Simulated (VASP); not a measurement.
# LiPb (R-3m) in VASP: a series of runs

LiPb is run at these levels: r2SCAN; tasks: single point.

Program: VASP 6.6.1. These are calculated values, not measurements. Logs are shortened: lines on timing, memory, paths and dates and some standing lists are left out, and cuts for length are marked.

### Step 1. The cell of the first run

It takes space group R-3m (No. 166, trigonal). Conventional cell: a = 4.738 Å, b = 4.738 Å, c = 6.188 Å, α = 90.00°, β = 90.00°, γ = 120.00°. Li (site symmetry -3m) has 8 Pb at 2.92 to 3.09 Å and 6 Li at 3.43 Å within 3.9 Å. Pb (site symmetry -3m) has 8 Li at 2.92 to 3.09 Å and 6 Pb at 3.43 Å within 3.9 Å.

### Step 2. Single point, r2SCAN (strain -0.050 along x and y, +0.000 along z)

POSCAR

```
LiPb
1.0
    2.3688252697      1.3676419071      2.0626700000
   -2.3688252697      1.3676419071      2.0626700000
    0.0000000000     -2.7352838143      2.0626700000
Li Pb
1 1
Direct
    0.5000000000      0.5000000000      0.5000000000
    0.0000000000      0.0000000000      0.0000000000
```

INCAR.step1

```
PREC = Accurate
ENCUT = 520
ISMEAR = 0
SIGMA = 0.15
LREAL = F
LASPH = T
NELM = 100
NBANDS = 16
GGA = PE
ALGO = Normal
EDIFF = 1E-4
LWAVE = T
LCHARG = F
```

INCAR.step2

```
PREC = Accurate
ENCUT = 520
EDIFF = 1E-6
ISMEAR = 0
SIGMA = 0.15
LREAL = F
LASPH = T
NELM = 100
ALGO = Normal
ISIF = 2
LWAVE = F
LCHARG = F
METAGGA = R2SCAN
LMIXTAU = T
NBANDS = 16
ISTART = 1
```

KPOINTS

```
regular mesh
0
Gamma
  12 12 12
```

Potentials or basis: VASP PAW PBE potentials, release 64 (Li_sv, Pb_d).

Run with:

```sh
cat potpaw_PBE.64/Li_sv/POTCAR potpaw_PBE.64/Pb_d/POTCAR > POTCAR
cp INCAR.step1 INCAR
mpirun -np 1 vasp_std > vasp.out
cp INCAR.step2 INCAR
mpirun -np 1 vasp_std > vasp.out
```

OUTCAR:

```text
PREC = Accurate
   ENCUT = 520
   EDIFF = 1E-6
   ISMEAR = 0
   LREAL = F
   LASPH = T
   NELM = 100
   ISIF = 2
   METAGGA = R2SCAN
   ISTART = 1

 ion  position               nearest neighbor table
   1  0.500  0.500  0.500-   2 2.92   2 2.92   2 2.92   2 2.92   2 2.92   2 2.92   2 3.09   2 3.09

   2  0.000  0.000  0.000-   1 2.92   1 2.92   1 2.92   1 2.92   1 2.92   1 2.92   1 3.09   1 3.09

  LATTYP: Found a trigonal (rhomboedric) cell.
 ALAT       =     3.4258407834
 COS(alpha) =     0.0437714640

  Lattice vectors:

 A1 = (   2.3688252697,   1.3676419071,   2.0626700000)
 A2 = (  -2.3688252697,   1.3676419071,   2.0626700000)
 A3 = (   0.0000000000,  -2.7352838143,   2.0626700000)

Analysis of symmetry for initial positions (statically):
=====================================================================
 Subroutine PRICEL returns:
 Original cell was already a primitive cell.

 Routine SETGRP: Setting up the symmetry group for a
 trigonal (rhombohedral) supercell.

 Subroutine GETGRP returns: Found 12 space group operations
 (whereof 12 operations were pure point group operations)
 out of a pool of 12 trial point group operations.

The static configuration has the point symmetry D_3d.

Analysis of symmetry for dynamics (positions and initial velocities):
=====================================================================
 Subroutine PRICEL returns:
 Original cell was already a primitive cell.

 Routine SETGRP: Setting up the symmetry group for a
 trigonal (rhombohedral) supercell.

 Subroutine GETGRP returns: Found 12 space group operations
 (whereof 12 operations were pure point group operations)
 out of a pool of 12 trial point group operations.

The dynamic configuration has the point symmetry D_3d.

 Subroutine INISYM returns: Found 12 space group operations
 (whereof 12 operations are pure point group operations),
 and found     1 'primitive' translations

----------------------------------------------------------------------------------------

                                     Primitive cell

  volume of cell :      40.0947

  direct lattice vectors                    reciprocal lattice vectors
     2.368825270  1.367641907  2.062670000     0.211075087  0.121864258  0.161602842
    -2.368825270  1.367641907  2.062670000    -0.211075087  0.121864258  0.161602842
     0.000000000 -2.735283814  2.062670000     0.000000000 -0.243728517  0.161602842

  length of vectors
     3.425840783  3.425840783  3.425840783     0.292436435  0.292436435  0.292436435

  position of ions in fractional coordinates (direct lattice)
     0.500000000  0.500000000  0.500000000
     0.000000000  0.000000000  0.000000000

  ion indices of the primitive-cell ions
   primitive index   ion index
                 1           1
                 2           2

----------------------------------------------------------------------------------------

 KPOINTS: regular mesh

Automatic generation of k-mesh.
 Grid dimensions read from file:
 generate k-points for:   12   12   12

 Generating k-lattice:

  Cartesian coordinates                     Fractional coordinates (reciprocal lattice)
     0.017589591  0.010155355  0.013466903     0.083333333  0.000000000  0.000000000
    -0.017589591  0.010155355  0.013466903     0.000000000  0.083333333  0.000000000
     0.000000000 -0.020310710  0.013466903     0.000000000  0.000000000  0.083333333

  Length of vectors
     0.024369703  0.024369703  0.024369703

  Shift w.r.t. Gamma in fractional coordinates (k-lattice)
     0.000000000  0.000000000  0.000000000

 Subroutine IBZKPT returns following result:
 ===========================================

 Found    189 irreducible k-points:

 Following reciprocal coordinates:
            Coordinates               Weight
  0.000000  0.000000  0.000000      1.000000
  0.083333  0.000000  0.000000      6.000000
  0.166667 -0.000000  0.000000      6.000000
  0.250000  0.000000  0.000000      6.000000
  0.333333  0.000000 -0.000000      6.000000
  0.416667  0.000000  0.000000      6.000000
[... 16 lines left out ...]
  0.500000  0.166667 -0.000000     12.000000
 -0.416667  0.166667  0.000000     12.000000
 [... further k-points ...]
   k-points           NKPTS =    189   k-points in BZ     NKDIM =    189   number of bands    NBANDS=     16
   number of dos      NEDOS =    301   number of ions     NIONS =      2
   total plane-waves  NPLWV =  21952
   dimension x,y,z NGX =    28 NGY =   28 NGZ =   28
   dimension x,y,z NGXF=    56 NGYF=   56 NGZF=   56
   ions per type =               1   1
   NGX,Y,Z   is equivalent  to a cutoff of  13.59, 13.59, 13.59 a.u.
   NGXF,Y,Z  is equivalent  to a cutoff of  27.18, 27.18, 27.18 a.u.
 SYSTEM =  unknown system
   PREC   = accura    normal or accurate (medium, high low for compatibility)
   ISTART =      1    job   : 0-new  1-cont  2-samecut
   ICHARG =      0    charge: 1-file 2-atom 10-const
   ISPIN  =      1    spin polarized calculation?
   LNONCOLLINEAR =      F non collinear calculations
   LSORBIT =      F    spin-orbit coupling
   LASPH  =      T    aspherical Exc in radial PAW
   ENCUT  =  520.0 eV  38.22 Ry    6.18 a.u.   6.37  6.37  6.37*2*pi/ulx,y,z
   NELM   =    100;   NELMIN=  2; NELMDL=  0     # of ELM steps
   EDIFF  = 0.1E-05   stopping-criterion for ELM
   LREAL  =      F    real-space projection
   EDIFFG = 0.1E-04   stopping-criterion for IOM
   NSW    =      0    number of steps for IOM
   IBRION =     -1    ionic relax: 0-MD 1-quasi-New 2-CG
   NFREE  =      0    steps in history (QN), initial steepest desc. (CG)
   ISIF   =      2    stress and relaxation
   ISYM   =      2    0-nonsym 1-usesym 2-fastsym
   POTIM  = 0.5000    time-step for ionic-motion
   TEBEG  =    0.0;   TEEND  =   0.0 temperature during run
   PSTRESS=    0.0 pullay stress
   NELECT =      17.0000    total number of electrons
   NUPDOWN=      -1.0000    fix difference up-down
   EMIN   =  10.00;   EMAX   =-10.00  energy-range for DOS
   EFERMI =   0.00;   METHOD = LEGACY
   ISMEAR =     0;   SIGMA  =   0.15  broadening in eV -4-tet -1-fermi 0-gaus
   EFERMI_NEDOS =   21; number of points for ismear=-14 and -15
   IALGO  =     38    algorithm
   IMIX   =      4    mixing-type and parameters
     AMIX     =   0.40;   BMIX     =  1.00
     AMIX_MAG =   1.60;   BMIX_MAG =  1.00
  volume/ion in A,a.u.               =      20.05       135.29
  Fermi-wavevector in a.u.,A,eV,Ry     =   1.229879  2.324134 20.580199  1.512602
  Thomas-Fermi vector in A             =   2.364749
   LORBIT       =      0    0 simple, 1 ext, 2 COOP (PROOUT), +10 PAW based schemes
   METAGGA = R2SCAN    functional components
   LHFCALC =     F    Hartree Fock is set to
   AEXX    =    0.0000 exact exchange contribution
   IVDW    =     0    specifies the selected vdW correction
   LEPSILON=     F    determine dielectric tensor
   LRPA    =     F    only Hartree local field effects (RPA)
 non-spin polarized calculation
 Gauss-broadening in eV      SIGMA  =   0.15
  energy-cutoff  :      520.00
  volume of cell :       40.09
 maximum number of plane-waves:      1093
 NGX is ok and might be reduce to    28
   NGX = 13   NGY = 13   NGZ = 13

 number of electron      16.9999993 magnetization

 Free energy of the ion-electron system (eV)
  ---------------------------------------------------
  ext. energy  EPLUGINS =         0.00000000
  ---------------------------------------------------
  free energy    TOTEN  =       -59.25010059 eV

  energy without entropy =      -59.24057870  energy(sigma->0) =      -59.24533964

 E-fermi :   6.5276     XC(G=0): -10.6627

 val. band max:        6.5165832724   @ k =  -0.2500  -0.4167   0.0833
 cond. band min:       6.5320554719   @ k =  -0.1667   0.0833  -0.0000
 fundamental gap:      0.0154721995
 Fermi energy:         6.5276439251

 k-point     1 :       0.0000    0.0000    0.0000
  band No.  band energies     occupation
      1     -42.0189      2.00000
      2     -11.1740      2.00000
      3     -11.1740      2.00000
      4     -10.8179      2.00000
      5     -10.8179      2.00000
      6     -10.8041      2.00000
[... 8 lines left out ...]
     15      21.3009      0.00000
     16      21.3009      0.00000

 k-point     2 :       0.0833    0.0000    0.0000
  band No.  band energies     occupation
      1     -42.0188      2.00000
      2     -11.1725      2.00000
      3     -11.1534      2.00000
      4     -10.8259      2.00000
      5     -10.8211      2.00000
      6     -10.8078      2.00000
[... 8 lines left out ...]
     15      20.5518      0.00000
     16      21.2424      0.00000

 k-point     3 :       0.1667   -0.0000    0.0000
  band No.  band energies     occupation
      1     -42.0184      2.00000
      2     -11.1683      2.00000
      3     -11.0974      2.00000
      4     -10.8474      2.00000
      5     -10.8384      2.00000
      6     -10.8095      2.00000
[... 8 lines left out ...]
     15      19.1615      0.00000
     16      20.8012      0.00000

 k-point     4 :       0.2500    0.0000    0.0000
  band No.  band energies     occupation
      1     -42.0179      2.00000
      2     -11.1627      2.00000
      3     -11.0222      2.00000
      4     -10.8766      2.00000
      5     -10.8655      2.00000
      6     -10.8078      2.00000
[... 8 lines left out ...]
     15      18.6763      0.00000
     16      19.8868      0.00000

 k-point     5 :       0.3333    0.0000   -0.0000
  band No.  band energies     occupation
      1     -42.0174      2.00000
      2     -11.1572      2.00000
      3     -10.9502      2.00000
      4     -10.9055      2.00000
      5     -10.8910      2.00000
      6     -10.8054      2.00000
[... 8 lines left out ...]
     15      18.4119      0.00000
     16      18.5833      0.00000

 k-point     6 :       0.4167    0.0000    0.0000
  band No.  band energies     occupation
      1     -42.0170      2.00000
      2     -11.1532      2.00000
      3     -10.9263      2.00000
      4     -10.9224      2.00000
      5     -10.8856      2.00000
      6     -10.8034      2.00000
[... 8 lines left out ...]
     15      17.5329      0.00000
     16      17.9141      0.00000

 k-point     7 :       0.5000    0.0000    0.0000
  band No.  band energies     occupation
      1     -42.0169      2.00000
      2     -11.1518      2.00000
      3     -10.9339      2.00000
      4     -10.9266      2.00000
      5     -10.8695      2.00000
      6     -10.8026      2.00000
[... 8 lines left out ...]
     15      17.0265      0.00000
     16      17.7277      0.00000

 k-point     8 :       0.0833    0.0833    0.0000
  band No.  band energies     occupation
      1     -42.0186      2.00000
      2     -11.1617      2.00000
      3     -11.1416      2.00000
      4     -10.8326      2.00000
      5     -10.8242      2.00000
      6     -10.8136      2.00000
[... 8 lines left out ...]
     15      20.3516      0.00000
     16      20.7005      0.00000

 k-point     9 :       0.1667    0.0833    0.0000
  band No.  band energies     occupation
      1     -42.0182      2.00000
      2     -11.1539      2.00000
      3     -11.0886      2.00000
      4     -10.8544      2.00000
      5     -10.8401      2.00000
      6     -10.8170      2.00000
[... 8 lines left out ...]
     15      19.2995      0.00000
     16      20.3622      0.00000
[... 172 lines left out ...]
 k-point    19 :       0.1667    0.1667    0.0000
  band No.  band energies     occupation
      1     -42.0179      2.00000
      2     -11.1292      2.00000
      3     -11.0509      2.00000
      4     -10.8771      2.00000
      5     -10.8413      2.00000
      6     -10.8354      2.00000
[... 8 lines left out ...]
     15      19.1376      0.00000
     16      19.5527      0.00000

 k-point    20 :       0.2500    0.1667    0.0000
  band No.  band energies     occupation
      1     -42.0174      2.00000
      2     -11.1150      2.00000
      3     -10.9814      2.00000
      4     -10.9082      2.00000
      5     -10.8665      2.00000
      6     -10.8356      2.00000
[... 8 lines left out ...]
     15      18.7698      0.00000
     16      19.5180      0.00000

 k-point    21 :       0.3333    0.1667   -0.0000
  band No.  band energies     occupation
      1     -42.0170      2.00000
      2     -11.1065      2.00000
      3     -10.9407      2.00000
      4     -10.9089      2.00000
      5     -10.8909      2.00000
      6     -10.8327      2.00000
[... 8 lines left out ...]
     15      18.3324      0.00000
     16      21.6801      0.00000

 k-point    22 :       0.4167    0.1667   -0.0000
  band No.  band energies     occupation
      1     -42.0166      2.00000
      2     -11.1015      2.00000
      3     -10.9614      2.00000
      4     -10.9162      2.00000
      5     -10.8515      2.00000
      6     -10.8296      2.00000
[... 8 lines left out ...]
     15      18.2780      0.00000
     16      20.8779      0.00000

 k-point    23 :       0.5000    0.1667   -0.0000
  band No.  band energies     occupation
      1     -42.0165      2.00000
      2     -11.0999      2.00000
      3     -10.9680      2.00000
      4     -10.9236      2.00000
      5     -10.8367      2.00000
      6     -10.8248      2.00000
[... 8 lines left out ...]
     15      18.7893      0.00000
     16      19.9163      0.00000

 k-point    24 :      -0.4167    0.1667    0.0000
  band No.  band energies     occupation
      1     -42.0166      2.00000
      2     -11.1016      2.00000
      3     -10.9583      2.00000
      4     -10.9168      2.00000
      5     -10.8531      2.00000
      6     -10.8299      2.00000
[... 8 lines left out ...]
     15      19.0280      0.00000
     16      19.6152      0.00000

 [... further k-points ...]
[... 5 lines left out ...]
  --------------------------------------------------------------------------------------
  -------------------------------------------------------------------------------------
  Total        1.3529487      1.3529487      0.7809524      0.0000000     -0.0000000     -0.0000000
  in kB       54.0636658     54.0636658     31.2067617      0.0000000     -0.0000000     -0.0000000
  external PRESSURE =      46.4446978 kB  Pullay stress =       0.0000000 kB

 VOLUME and BASIS-vectors are now :
 -----------------------------------------------------------------------------
  energy-cutoff  :      520.00
  volume of cell :       40.09
      direct lattice vectors                 reciprocal lattice vectors
     2.368825270  1.367641907  2.062670000     0.211075087  0.121864258  0.161602842
    -2.368825270  1.367641907  2.062670000    -0.211075087  0.121864258  0.161602842
     0.000000000 -2.735283814  2.062670000     0.000000000 -0.243728517  0.161602842

 POSITION                                       TOTAL-FORCE (eV/Angst)
 -----------------------------------------------------------------------------------
      0.00000     -0.00000      3.09400        -0.000000     -0.000000      0.000000
      0.00000      0.00000      0.00000         0.000000      0.000000     -0.000000
 -----------------------------------------------------------------------------------
    total drift:                               -0.000000     -0.000000      0.000000

  FREE ENERGIE OF THE ION-ELECTRON SYSTEM (eV)
  ---------------------------------------------------
  free  energy   TOTEN  =       -59.2501005851 eV

  energy  without entropy=      -59.2405786993  energy(sigma->0) =      -59.24533964
```

Wall time 10 min (1 thread of Oxide Virtual Turin-like, shared host); peak memory 0.22 GiB.

What came out:

- Free energy: -59.2501 eV
- Band gap on the k mesh: zero (an odd number of electrons rules out a gap without spin polarisation)

Caveat: the cell differs from its parent crystal (strain -0.050 along x and y, +0.000 along z); the cutoff is under 1.25 times the usual one of these potentials, so pressure, stress and relaxed cells hold a basis-set (Pulay) error; the PAW data sets were made with another functional, which shifts forces and pressure a little; spin-orbit coupling is left out, which moves the levels of the heavy elements.

### Step 3. Single point, r2SCAN (strain -0.050 along x and y, +0.025 along z)

POSCAR

```
LiPb
1.0
    2.3688252697      1.3676419071      2.1142367500
   -2.3688252697      1.3676419071      2.1142367500
    0.0000000000     -2.7352838143      2.1142367500
Li Pb
1 1
Direct
    0.5000000000      0.5000000000      0.5000000000
    0.0000000000      0.0000000000      0.0000000000
```

INCAR.step1

```
ALGO     = Normal         # electronic algorithm
EDIFF    = 1E-4           # SCF threshold, eV
ENCUT    = 520            # plane-wave cutoff, eV
GGA      = PE             # functional
ISMEAR   = 0              # smearing method
LASPH    = T              # aspherical terms in the spheres
LCHARG   = F              # write CHGCAR
LREAL    = F              # projectors in reciprocal space
LWAVE    = T              # write WAVECAR
NBANDS   = 16             # bands
NELM     = 60             # most SCF steps
PREC     = Accurate       # precision mode
SIGMA    = 0.15           # smearing width, eV
```

INCAR.step2

```
ALGO     = Normal         # electronic algorithm
EDIFF    = 1E-7           # SCF threshold, eV
ENCUT    = 520            # plane-wave cutoff, eV
ISIF     = 2              # what is computed and relaxed
ISMEAR   = 0              # smearing method
ISTART   = 1            
LASPH    = T              # aspherical terms in the spheres
LCHARG   = F              # write CHGCAR
LMIXTAU  = T            
LREAL    = F              # projectors in reciprocal space
LWAVE    = F              # write WAVECAR
METAGGA  = R2SCAN         # meta-GGA
NBANDS   = 16             # bands
NELM     = 60             # most SCF steps
PREC     = Accurate       # precision mode
SIGMA    = 0.15           # smearing width, eV
```

KPOINTS

```
k-points
0
Gamma
  12 12 12
```

Potentials or basis: VASP PAW PBE potentials, release 64 (Li_sv, Pb_d).

Run with:

```sh
cat potpaw_PBE.64/Li_sv/POTCAR potpaw_PBE.64/Pb_d/POTCAR > POTCAR
cp INCAR.step1 INCAR
mpirun -np 1 vasp_std > vasp.out
cp INCAR.step2 INCAR
mpirun -np 1 vasp_std > vasp.out
```

Wall time 10 min (1 thread of Oxide Virtual Turin-like, shared host); peak memory 0.22 GiB.

The run converged. Its results:

| Property | Result |
| --- | --- |
| Free energy | -59.2646 eV |
| Band gap on the k mesh | zero (an odd number of electrons rules out a gap without spin polarisation) |

Levels at points of the mesh, in eV from the Fermi level:
```tsv
k point	band 7	band 8	band 9	band 10	band 11	band 12
(0.00, 0.00, 0.00)	-11.53	2.29	2.29	3.01	7.00	7.00
(0.50, 0.00, 0.00)	-9.71	-4.55	4.80	5.25	6.90	7.91
(0.50, 0.50, 0.00)	-7.64	-3.51	-3.03	2.81	6.71	9.43
(0.50, 0.50, 0.50)	-5.75	-1.41	-0.59	-0.59	2.46	3.09
```

Caveat: the cell differs from its parent crystal (strain -0.050 along x and y, +0.025 along z); the cutoff is under 1.25 times the usual one of these potentials, so pressure, stress and relaxed cells hold a basis-set (Pulay) error; the PAW data sets were made with another functional, which shifts forces and pressure a little; spin-orbit coupling is left out, which moves the levels of the heavy elements.
